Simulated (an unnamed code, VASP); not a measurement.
**SiC (Moissanite): VASP beside the unnamed code**

Aim: how closely do two programs agree when they are given the same cell, functional and k mesh? The cell is taken from a series of runs on this material, whose earlier steps may have relaxed, scaled, displaced or heated it; both programs get it as it stands.

Method: plane waves, with VASP 6.6.1 beside it; PBE with D4, in the unnamed code.

## (1) Set-up

It takes space group P6_3mc (No. 186, hexagonal). Conventional cell: a = 3.081 Å, b = 3.081 Å, c = 15.125 Å, α = 90.00°, β = 90.00°, γ = 120.00°. Nearest to Si lie 4 C at 1.88 to 1.90 Å. Nearest to Si lie 4 C at 1.89 Å. Si has 4 C at 1.89 Å nearest. Nearest to C lie 4 Si at 1.88 to 1.89 Å. Nearest to C lie 4 Si at 1.89 Å. C has 4 Si at 1.89 to 1.90 Å nearest. Farther neighbours are not listed.

As a file:

```
Si C
1.0
     3.08100    0.00000    0.00000
    -1.54050    2.66822    0.00000
     0.00000    0.00000   15.12480
Si C
6 6
Cartesian
  0.0000 0.0000 0.0000
  0.0000 0.0000 7.5624
  0.0000 1.7788 2.5168
  1.5405 0.8894 10.0792
  1.5405 0.8894 5.0350
  0.0000 1.7788 12.5974
  0.0000 1.7788 0.6231
  1.5405 0.8894 8.1855
  1.5405 0.8894 3.1460
  0.0000 1.7788 10.7084
  0.0000 0.0000 5.6657
  0.0000 0.0000 13.2281
```

## (2) VASP: relaxation of cell and atoms, PBE with D4

The relaxed volume is the usual yardstick between codes: in a stiff, nearly cubic crystal its relative difference is about their pressure difference at one cell divided by the bulk modulus.

Lines of VASP's logs that name or quote its potential files are left out.

Contents of INCAR:

```
SYSTEM = SiC
PREC = Accurate
ENCUT = 600
EDIFF = 1E-07
NELM = 120
ISMEAR = -1
SIGMA = 0.05
LREAL = .FALSE.
ALGO = Normal
GGA = PE
IVDW = 13
NBANDS = 36
LORBIT = 11
LWAVE = .FALSE.
LCHARG = .FALSE.
ISIF = 3
IBRION = 2
NSW = 80
EDIFFG = -0.005
LASPH = .TRUE.
GGA_COMPAT = .FALSE.
NELMIN = 4
EFERMI = MIDGAP
KPAR = 2
```

Contents of POSCAR:

```
SiC
1.0
    3.0810000000      0.0000000000      0.0000000000
   -1.5405000000      2.6682240000      0.0000000000
    0.0000000000      0.0000000000     15.1248000000
Si C
6 6
Direct
    0.0000000000      0.0000000000      0.0000000000
    0.0000000000      0.0000000000      0.5000000000
    0.3333333333      0.6666666667      0.1664000185
    0.6666666667      0.3333333333      0.6664000185
    0.6666666667      0.3333333333      0.3329000053
    0.3333333333      0.6666666667      0.8329000053
    0.3333333333      0.6666666667      0.0412000159
    0.6666666667      0.3333333333      0.5412000159
    0.6666666667      0.3333333333      0.2079999736
    0.3333333333      0.6666666667      0.7079999736
    0.0000000000      0.0000000000      0.3745999947
    0.0000000000      0.0000000000      0.8745999947
```

Contents of KPOINTS:

```
Automatic mesh
0
Gamma
12 12 3
0 0 0
```

PAW data sets: Si and C (PBE family, release 64).

Run with:

```bash
$ mpirun -np 2 vasp_std
```

Numbers of over 12 decimals in the logs are rounded to 6 here.

Log:

```text
[banner, memory and clock lines left out]
running    2 mpi-ranks, on    1 nodes
 distrk:  each k-point on    1 cores,    2 groups
 distr:  one band on    1 cores,    1 groups

 POSCAR found type information on POSCAR SiC
 POSCAR found :  2 types and      12 ions
 LDA part: xc-table for (Slater+PW92), standard interpolation
 POSCAR, INCAR and KPOINTS ok, starting setup
 FFT: planning ... GRIDC
 FFT: planning ... GRID_SOFT
 FFT: planning ... GRID
 WAVECAR not read
 entering main loop
       N       E                     dE             d eps       ncg     rms          rms(c)
DAV:   1     0.143194723587E+03    0.14319E+03   -0.23758E+04  2736   0.134E+03
DAV:   2    -0.880429570499E+02   -0.23124E+03   -0.21617E+03  3516   0.224E+02
DAV:   3    -0.101253519243E+03   -0.13211E+02   -0.13113E+02  3608   0.500E+01
DAV:   4    -0.101458569699E+03   -0.20505E+00   -0.20461E+00  3512   0.712E+00
DAV:   5    -0.101462934735E+03   -0.43650E-02   -0.43614E-02  3476   0.996E-01    0.215E+01
DAV:   6    -0.906598282104E+02    0.10803E+02   -0.31876E+01  3412   0.209E+01    0.960E+00
DAV:   7    -0.904145435877E+02    0.24528E+00   -0.32108E+00  3644   0.681E+00    0.410E+00
DAV:   8    -0.903695701298E+02    0.44973E-01   -0.19862E-01  3284   0.180E+00    0.128E+00
DAV:   9    -0.903649127587E+02    0.46574E-02   -0.29051E-02  3396   0.789E-01    0.182E-01
DAV:  10    -0.903655896768E+02   -0.67692E-03   -0.22406E-03  3460   0.205E-01    0.956E-02
DAV:  11    -0.903657430652E+02   -0.15339E-03   -0.31014E-04  3188   0.972E-02    0.199E-02
DAV:  12    -0.903657445793E+02   -0.15141E-05   -0.13742E-05  3588   0.173E-02    0.911E-03
DAV:  13    -0.903657460214E+02   -0.14421E-05   -0.18627E-06  3296   0.669E-03    0.236E-03
DAV:  14    -0.903657464633E+02   -0.44185E-06   -0.15028E-07  2476   0.203E-03    0.122E-03
DAV:  15    -0.903657466774E+02   -0.21416E-06   -0.11132E-07  2184   0.174E-03    0.708E-04
DAV:  16    -0.903657467092E+02   -0.31783E-07   -0.96262E-09  1936   0.584E-04
   1 F= -.94309869E+02 E0= -.94309869E+02  d E =-.943099E+02
[...]
2 F= -.94309567E+02 E0= -.94309567E+02  d E =0.301498E-03
[...]
3 F= -.94315913E+02 E0= -.94315913E+02  d E =-.604415E-02
[...]
4 F= -.94315910E+02 E0= -.94315910E+02  d E =-.604105E-02
[...]
5 F= -.94316054E+02 E0= -.94316054E+02  d E =-.144345E-03
[...]
6 F= -.94316055E+02 E0= -.94316055E+02  d E =-.144851E-03
[...]
7 F= -.94316060E+02 E0= -.94316060E+02  d E =-.570240E-05
 trial-energy change:   -0.000006  1 .order   -0.000004   -0.000038    0.000030
 step:   0.5405(harm=  0.5070)  dis= 0.00036  next Energy=   -94.316066 (dE=-0.117E-04)
 bond charge predicted
       N       E                     dE             d eps       ncg     rms          rms(c)
DAV:   1    -0.903487239767E+02    0.95950E-04   -0.44002E-04  2868   0.112E-01    0.665E-03
DAV:   2    -0.903487233452E+02    0.63153E-06   -0.71558E-06  3536   0.150E-02    0.333E-03
DAV:   3    -0.903487232036E+02    0.14161E-06   -0.10959E-06  3688   0.588E-03    0.170E-03
DAV:   4    -0.903487231901E+02    0.13472E-07   -0.25815E-07  2328   0.230E-03
   8 F= -.94316066E+02 E0= -.94316066E+02  d E =-.113343E-04
 curvature:  -0.28 expect dE=-0.949E-07 dE for cont linesearch -0.608E-07
 trial: gam= 0.00000 g(F)=  0.275E-06 g(S)=  0.601E-07 ort =-0.318E-05 (trialstep = 0.835E+00)
 search vector abs. value=  0.335E-06
 reached required accuracy - stopping structural energy minimisation
```

From OUTCAR (step 2):

```text
ion  position               nearest neighbor table
   1  0.000  0.000  0.000-   7 1.88   7 1.88   7 1.88  12 1.90   3 3.08   3 3.08   3 3.08   6 3.09
                             6 3.09   6 3.09
   2  0.000  0.000  0.500-   8 1.88   8 1.88   8 1.88  11 1.90   4 3.08   4 3.08   4 3.08   5 3.09
                             5 3.09   5 3.09
   3  0.333  0.667  0.166-   9 1.89   9 1.89   9 1.89   7 1.89   1 3.08   1 3.08   1 3.08   5 3.08
                             5 3.08   5 3.08
   4  0.667  0.333  0.666-  10 1.89  10 1.89  10 1.89   8 1.89   2 3.08   2 3.08   2 3.08   6 3.08
                             6 3.08   6 3.08
   5  0.667  0.333  0.333-  11 1.89  11 1.89  11 1.89   9 1.89   3 3.08   3 3.08   3 3.08   2 3.09
                             2 3.09   2 3.09
   6  0.333  0.667  0.833-  12 1.89  12 1.89  12 1.89  10 1.89   4 3.08   4 3.08   4 3.08   1 3.09
                             1 3.09   1 3.09
   7  0.333  0.667  0.041-   1 1.88   1 1.88   1 1.88   3 1.89
   8  0.667  0.333  0.541-   2 1.88   2 1.88   2 1.88   4 1.89
   9  0.667  0.333  0.208-   3 1.89   3 1.89   3 1.89   5 1.89
  10  0.333  0.667  0.708-   4 1.89   4 1.89   4 1.89   6 1.89
  11  0.000  0.000  0.375-   5 1.89   5 1.89   5 1.89   2 1.90
  12  0.000  0.000  0.875-   6 1.89   6 1.89   6 1.89   1 1.90

  LATTYP: Found a hexagonal cell.
 ALAT       =     3.0810000000
 C/A-ratio  =     4.9090555015

 Subroutine GETGRP returns: Found 12 space group operations
 (whereof  6 operations were pure point group operations)

The static configuration has the point symmetry C_3v.
 The point group associated with its full space group is C_6v.

 Found     38 irreducible k-points:

   k-points           NKPTS =     38   k-points in BZ     NKDIM =     38   number of bands    NBANDS=     36

   dimension x,y,z NGX =    28 NGY =   28 NGZ =  126
   dimension x,y,z NGXF=    56 NGYF=   56 NGZF=  252

   ENCUT  =  600.0 eV  44.10 Ry    6.64 a.u.   6.15  6.15 30.21*2*pi/ulx,y,z

   NELECT =      48.0000    total number of electrons

 k-points in reciprocal lattice and weights: Automatic mesh
   0.00000000  0.00000000  0.00000000       0.002
   0.08333333  0.00000000  0.00000000       0.014
   0.16666667 -0.00000000  0.00000000       0.014
   0.25000000  0.00000000  0.00000000       0.014
   0.33333333 -0.00000000  0.00000000       0.014
   0.41666667 -0.00000000  0.00000000       0.014
   0.50000000  0.00000000  0.00000000       0.007
   0.08333333  0.08333333  0.00000000       0.014
   0.16666667  0.08333333  0.00000000       0.028
[...]
0.33333333  0.25000000  0.33333333       0.056
   0.33333333  0.33333333  0.33333333       0.009

 average (electrostatic) potential at core
       1 -80.3378       2 -80.3378       3 -80.2892       4 -80.2892       5 -80.2726
       6 -80.2726       7 -44.7545       8 -44.7545       9 -44.6923      10 -44.6923
      11 -44.6763      12 -44.6763

 E-fermi :   9.2271

 k-point     1 :       0.0000    0.0000    0.0000
  band No.  band energies     occupation
    ...
     20       7.9131      2.00000
     21       7.9131      2.00000
     22       8.1797      2.00000
     23       8.2146      2.00000
     24       8.2146      2.00000
     25      13.4426      0.00000
     26      13.6124      0.00000
     27      14.0249      0.00000
     28      14.5353      0.00000
     29      14.5841      0.00000
    ...

 k-point     2 :       0.0833    0.0000    0.0000
  band No.  band energies     occupation
    ...
     20       7.7379      2.00000
     21       7.7704      2.00000
     22       7.8018      2.00000
     23       8.1025      2.00000
     24       8.1673      2.00000
     25      13.7407      0.00000
     26      13.9406      0.00000
     27      14.1724      0.00000
     28      14.6283      0.00000
     29      14.7668      0.00000
    ...

 k-point     3 :       0.1667   -0.0000    0.0000
  band No.  band energies     occupation
    ...
     20       6.8885      2.00000
     21       7.4510      2.00000
     22       7.4910      2.00000
     23       7.8753      2.00000
     24       7.9797      2.00000
     25      12.9606      0.00000
     26      13.3469      0.00000
     27      13.4420      0.00000
     28      14.1269      0.00000
     29      14.6161      0.00000
    ...

  DFT-D4 for vdW energy calculation

  Edisp (eV):   -3.96734

  Total      -0.00074    -0.00074     0.00372     0.00000    -0.00000    -0.00000
  in kB      -0.00955    -0.00955     0.04833     0.00000    -0.00000    -0.00000
  external pressure =        0.01 kB  Pullay stress =        0.00 kB

  energy-cutoff  :      600.00
  volume of cell :      123.46
      direct lattice vectors                 reciprocal lattice vectors
     3.074259734 -0.000000000  0.000000000     0.325281559  0.187801415 -0.000000000
    -1.537129867  2.662386760 -0.000000000     0.000000000  0.375602829  0.000000000
     0.000000000 -0.000000000 15.084045181    -0.000000000  0.000000000  0.066295214

 POSITION                                       TOTAL-FORCE (eV/Angst)
 -----------------------------------------------------------------------------------
      0.00000     -0.00000     15.07984        -0.000000     -0.000000      0.000917
      0.00000     -0.00000      7.53782         0.000000      0.000000      0.000917
     -0.00000      1.77492      2.51160        -0.000000     -0.000000      0.000369
      1.53713      0.88746     10.05362        -0.000000      0.000000      0.000369
      1.53713      0.88746      5.02297        -0.000000     -0.000000     -0.000564
     -0.00000      1.77492     12.56500        -0.000000      0.000000     -0.000564
     -0.00000      1.77492      0.62616        -0.000000     -0.000000     -0.001194
      1.53713      0.88746      8.16818         0.000000      0.000000     -0.001194
      1.53713      0.88746      3.13738         0.000000     -0.000000      0.000333
     -0.00000      1.77492     10.67940         0.000000      0.000000      0.000333
      3.07426     -0.00000      5.64699         0.000000     -0.000000      0.000139
      0.00000     -0.00000     13.18901         0.000000      0.000000      0.000139
 -----------------------------------------------------------------------------------
    total drift:                                0.000000      0.000000      0.000173

  FREE ENERGIE OF THE ION-ELECTRON SYSTEM (eV)
  ---------------------------------------------------
  free  energy   TOTEN  =       -94.3160660465 eV

  energy  without entropy=      -94.3160660463  energy(sigma->0) =      -94.31606605

 reached required accuracy - stopping structural energy minimisation

 total charge
# of ion       s       p       d       tot
------------------------------------------
    1        0.708   0.974   0.000   1.682
    2        0.708   0.974   0.000   1.682
    3        0.708   0.976   0.000   1.684
    4        0.708   0.976   0.000   1.684
    5        0.709   0.973   0.000   1.682
    6        0.709   0.973   0.000   1.682
    7        0.837   1.714   0.000   2.551
    8        0.837   1.714   0.000   2.551
    9        0.837   1.715   0.000   2.552
   10        0.837   1.715   0.000   2.552
   11        0.837   1.716   0.000   2.553
   12        0.837   1.716   0.000   2.553
--------------------------------------------------
tot          9.269  16.137   0.000  25.406

[... 3 further parts left out ...]
```

The run keeps the 12 symmetry operations of its start, so it cannot find a distortion of lower symmetry.

(Continued in part 2 of 2.)

[Lines on the potential files, build, host, timing and source positions are cut from VASP's logs without a mark.]

[Logs are printed without paths, hosts, clocks, repeated set-up lines and the standing remarks that a program may print on its own settings, such as how far it seeks lower states.]

[Hosts, paths, dates, database ids (printed as entryN), source tags and the programs' standing remarks are cut or masked in the printed files.]

[VASP runs that did not converge can be left out without a line of their own.]
